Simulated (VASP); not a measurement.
Input of a VASP 6.6.1 run:

POSCAR

```
ScHg
1.0
    3.5472869800      0.0000000000      0.0000000000
    0.0000000000      3.5472869800      0.0000000000
    0.0000000000      0.0000000000      3.5472869800
Sc Hg
1 1
Direct
    0.5000000000      0.5000000000      0.5000000000
    0.0000000000      0.0000000000      0.0000000000
```

File INCAR.step1:

```
PREC = Accurate
ENCUT = 520
ISMEAR = -1
SIGMA = 0.1
LREAL = False
LASPH = True
NELM = 100
NBANDS = 18
GGA = PE
ALGO = Normal
EDIFF = 1E-4
LWAVE = True
LCHARG = False
```

The input INCAR.step2:

```
PREC = Accurate
ENCUT = 520
EDIFF = 1E-6
ISMEAR = -1
SIGMA = 0.1
LREAL = False
LASPH = True
NELM = 100
ALGO = Normal
ISIF = 2
LWAVE = False
LCHARG = False
METAGGA = R2SCAN
LMIXTAU = True
NBANDS = 18
ISTART = 1
```

Contents of KPOINTS:

```
regular mesh
0
Gamma
  10 10 10
```

Potentials or basis: VASP PAW PBE potentials, release 64 (Sc_sv, Hg).

Launch:

```console
$ cat potpaw_PBE.64/Sc_sv/POTCAR potpaw_PBE.64/Hg/POTCAR > POTCAR
$ cp INCAR.step1 INCAR
$ mpirun -np 1 vasp_std > vasp.out
$ cp INCAR.step2 INCAR
$ mpirun -np 1 vasp_std > vasp.out
```

Task: What does it give for the band gap on the k mesh?

Result: Zero (an odd number of electrons rules out a gap without spin polarisation).

Task: Predict the pressure.

Result: -3.0 GPa.

Caveat: the PAW data sets were made with another functional, which shifts forces and pressure a little; spin-orbit coupling is left out, which moves the levels of the heavy elements.

The r2SCAN single point behind this (2 atoms in its input) took 2.4 min of wall time on one MPI rank of Intel Xeon 8481C. The host was shared with other jobs, which can slow a run.
